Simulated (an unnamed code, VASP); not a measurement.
# Cross-check of ZrO2 between VASP and the unnamed code, part 3 of 3

One calculation is typed for both programs; each brings its own data sets. How far apart do they land? The structure shown is the end of the unnamed-code relaxation below.

VASP 6.6.1 and the unnamed code.

So far, pressure: step 4 (differences) 6.34; step 7 (cell volume +4.1 %) -2.80.

**8. The unnamed code: relaxation, PBEsol**

Level of this step: the unnamed code beside VASP: Kohn-Sham DFT, plane waves, PBEsol (unnamed code).

This run makes the geometry at which the two programs are then compared. The cell compared in this pair holds 129.41 Å³, against 136.45 Å³ for the pair before.

The structure compared here is the end of the unnamed-code relaxation.

Input file input.yaml:

```yaml
crystal:
  lattice:
    - [5.09899803, 0.0, 0.0]
    - [0.0, 4.89871437, 0.0]
    - [0.0, 0.0, 5.16177918]
  atoms:
    - { symbol: Zr, position: [0.9687236, 0.7328301, 0.7526781] }
    - { symbol: Zr, position: [0.0312764, 0.2671699, 0.2526781] }
    - { symbol: Zr, position: [0.4687236, 0.2671699, 0.7526781] }
    - { symbol: Zr, position: [0.5312764, 0.7328301, 0.2526781] }
    - { symbol: O, position: [0.6328833, 0.9300573, 0.8914035] }
    - { symbol: O, position: [0.3671167, 0.0699427, 0.3914035] }
    - { symbol: O, position: [0.1328833, 0.0699427, 0.8914035] }
    - { symbol: O, position: [0.8671167, 0.9300573, 0.3914035] }
    - { symbol: O, position: [0.7681275, 0.4618931, 0.9999184] }
    - { symbol: O, position: [0.2318725, 0.5381069, 0.4999184] }
    - { symbol: O, position: [0.2681275, 0.5381069, 0.9999184] }
    - { symbol: O, position: [0.7318725, 0.4618931, 0.4999184] }
kpoints:
  mp_grid: { grid: [5, 6, 6] }
scf:
  occupations: { method: fermi_dirac, width: 0.02 }
hamiltonian:
  xc: pbesol
  pseudopotentials: { kind: paw, paw: { folder: soft_1 }, xc_functional: pbe }
basis:
  ecutwfc: 600
output:
  forces: true
  stress: true
relax:
  f_tol: 0.005
  max_steps: 70
  cell: { stress_tol: 0.02, p_target: 0, fix: [a, b, alpha, beta, gamma] }
```

Started as:

```bash
> dft run input.yaml --threads 4 --pin off --max-ram 10240MiB --backend cpu --events-out ev --progress --plain --runs-dir out
```

Numbers of over 12 decimals in the logs are rounded to 6 here.

The log of the run:

```text
[...]
Crystal: 12 atoms, lattice volume = 128.934 Å³
Basis set: ecut = 600 eV, 4299 PW (Γ), exchange–correlation on 90×80×90 points (8 copies of the dense FFT grid, shifted against one another)
Bands: 60, of which v1, the nominal top of the filled ones, is band 48 counted from 1 (47 counted from 0)
Symmetry: 4 space group operations
[...]
k-points: 48 of 180 (time reversal used)
[...]
- { symbol: O, position: [0.626991, 0.922688, 0.886151] }
    - { symbol: O, position: [0.373009, 0.077312, 0.386151] }
    - { symbol: O, position: [0.126991, 0.077312, 0.886151] }
    - { symbol: O, position: [0.873009, 0.922688, 0.386151] }
    - { symbol: O, position: [0.760441, 0.453787, 1.003006] }
    - { symbol: O, position: [0.239559, 0.546213, 0.503006] }
    - { symbol: O, position: [0.260441, 0.546213, 1.003006] }
    - { symbol: O, position: [0.739559, 0.453787, 0.503006] }
[key lines of the parts left out:]
SCF converged after 5 iterations
Free energy (F): -21022.679308 eV
Fermi energy:    13.717843 eV
P = ⅓ Tr σ = 9.7768 GPa (97.768 kbar)
```

Together with a second run for the bands (not shown), it took 1.9 min on 4 threads of Arm Neoverse V1, shared host.

Between step 4 and this run (cell volume -1.3 %) the value for the pressure moves from 6.34 to 9.78 (+54 %).

**9. VASP: single point, PBEsol, pair 3**

The same cell, functional, mesh and smearing now go to VASP, with its own data sets.

Input file INCAR:

```
SYSTEM = ZrO2
PREC = Accurate
ENCUT = 600
EDIFF = 1E-06
NELM = 120
ISMEAR = -1
SIGMA = 0.02
LREAL = .FALSE.
ALGO = Normal
GGA = PS
NBANDS = 60
LASPH = .TRUE.
LORBIT = 11
LWAVE = .FALSE.
LCHARG = .FALSE.
ISIF = 2
GGA_COMPAT = .FALSE.
EFERMI = MIDGAP
KPAR = 2
```

Input file POSCAR:

```
ZrO2
1.0
    5.0989980300      0.0000000000      0.0000000000
    0.0000000000      4.8987143700      0.0000000000
    0.0000000000      0.0000000000      5.1808646714
Zr O
4 8
Direct
    0.9671186708      0.7298222122      0.7548429892
    0.0328813292      0.2701777878      0.2548429892
    0.4671186708      0.2701777878      0.7548429892
    0.5328813292      0.7298222122      0.2548429892
    0.6269909276      0.9226880573      0.8861510484
    0.3730090724      0.0773119427      0.3861510484
    0.1269909276      0.0773119427      0.8861510484
    0.8730090724      0.9226880573      0.3861510484
    0.7604405206      0.4537866214      0.0030059624
    0.2395594794      0.5462133786      0.5030059624
    0.2604405206      0.5462133786      0.0030059624
    0.7395594794      0.4537866214      0.5030059624
```

Input file KPOINTS:

```
Automatic mesh
0
Gamma
5 6 6
0 0 0
```

PAW data sets: Zr_sv and O (PBE family, release 64).

Started as:

```bash
> mpirun -np 2 vasp_std
```

The log of the run:

```text
[... set-up lines as in an earlier step ...]
 entering main loop
       N       E                     dE             d eps       ncg     rms          rms(c)
DAV:   1     0.102291625813E+04    0.10229E+04   -0.58868E+04  5760   0.184E+03
DAV:   2    -0.510342936339E+02   -0.10740E+04   -0.10282E+04  6784   0.493E+02
DAV:   3    -0.135303160095E+03   -0.84269E+02   -0.83746E+02  7656   0.131E+02
DAV:   4    -0.141184756312E+03   -0.58816E+01   -0.58759E+01  9152   0.275E+01
[...]
DAV:  13    -0.119692052491E+03    0.19088E-04   -0.24249E-04  6516   0.791E-02    0.370E-02
DAV:  14    -0.119692046526E+03    0.59648E-05   -0.31076E-05  6608   0.288E-02    0.321E-03
DAV:  15    -0.119692047246E+03   -0.72012E-06   -0.28820E-06  5140   0.858E-03
   1 F= -.11969205E+03 E0= -.11969205E+03  d E =0.000000E+00
```

Parts of OUTCAR (step 9):

```text
  Total       12.7042806     11.6819952      0.2127349      0.0000000      0.0000000      0.0000000
  in kB      157.2865008    144.6300035      2.6337839      0.0000000      0.0000000      0.0000000
  external PRESSURE =     101.5167627 kB  Pullay stress =       0.0000000 kB

 POSITION                                       TOTAL-FORCE (eV/Angst)
 -----------------------------------------------------------------------------------
      4.93134      3.57519      3.91074        -0.000365     -0.022980     -0.012832
      0.16766      1.32352      1.32031         0.000365      0.022980     -0.012832
      2.38184      1.32352      3.91074        -0.000365      0.022980     -0.012832
      2.71716      3.57519      1.32031         0.000365     -0.022980     -0.012832
      3.19703      4.51999      4.59103         0.000968     -0.024450      0.014519
      1.90197      0.37873      2.00060        -0.000968      0.024450      0.014519
      0.64753      0.37873      4.59103         0.000968      0.024450      0.014519
      4.45147      4.51999      2.00060        -0.000968     -0.024450      0.014519
      3.87748      2.22297      0.01557        -0.008721     -0.006587     -0.001687
      1.22151      2.67574      2.60601         0.008721      0.006587     -0.001687
      1.32799      2.67574      0.01557        -0.008721      0.006587     -0.001687
      3.77101      2.22297      2.60601         0.008721     -0.006587     -0.001687
 -----------------------------------------------------------------------------------
    total drift:                                0.000000      0.000000      0.000693

  FREE ENERGIE OF THE ION-ELECTRON SYSTEM (eV)
  ---------------------------------------------------
  free  energy   TOTEN  =      -119.6920472460 eV

  energy  without entropy=     -119.6920472460  energy(sigma->0) =     -119.69204725

[... 1 part as in an earlier step ...]

[... 2 further parts left out ...]
[key lines of the parts left out:]
E-fermi :   8.7326
```

The run ends at a pressure of 10.15 GPa, with forces up to 0.028 eV/Å.

**10. Side by side**

Compared:

| quantity | unnamed code | VASP | difference |
| --- | --- | --- | --- |
| pressure (GPa) | 9.78 | 10.15 | -0.37 |
| gap on the k mesh (eV) | 3.750 | 3.737 | +0.012 |

The largest component of a force difference here is 24 meV/Å. A gap on the mesh is an upper bound, since the band edges may lie between its points.

**11. Results**

| Property | Result |
| --- | --- |
| difference in gap on the k mesh (single point, PBEsol, pair 1) | 0.013 eV |
| r.m.s. force difference (single point, PBEsol, pair 1) | 12 meV/Å |
| difference in gap on the k mesh (single point, PBEsol, pair 2) | 0.012 eV |
| r.m.s. force difference (single point, PBEsol, pair 2) | 9.8 meV/Å |
| r.m.s. force difference (single point, PBEsol, pair 3) | 13 meV/Å |

In words: The r.m.s. force difference is 13 meV/Å (single point, PBEsol, pair 3), beyond the 12 meV/Å picked in this series as the mark of a large difference. What causes the difference of the single point, PBEsol, pair 3 pair stays open here. 1 further pair of this series is not shown here. How closely two codes agree says nothing of how well the functional describes the real material.

[Lines on the potential files, build, host, timing and source positions are cut from VASP's logs without a mark.]

[Logs are printed without paths, hosts, clocks, repeated set-up lines and the standing remarks that a program may print on its own settings, such as how far it seeks lower states.]

[Hosts, paths, dates, database ids (printed as entryN), source tags and the programs' standing remarks are cut or masked in the printed files.]

[VASP runs that did not converge can be left out without a line of their own.]
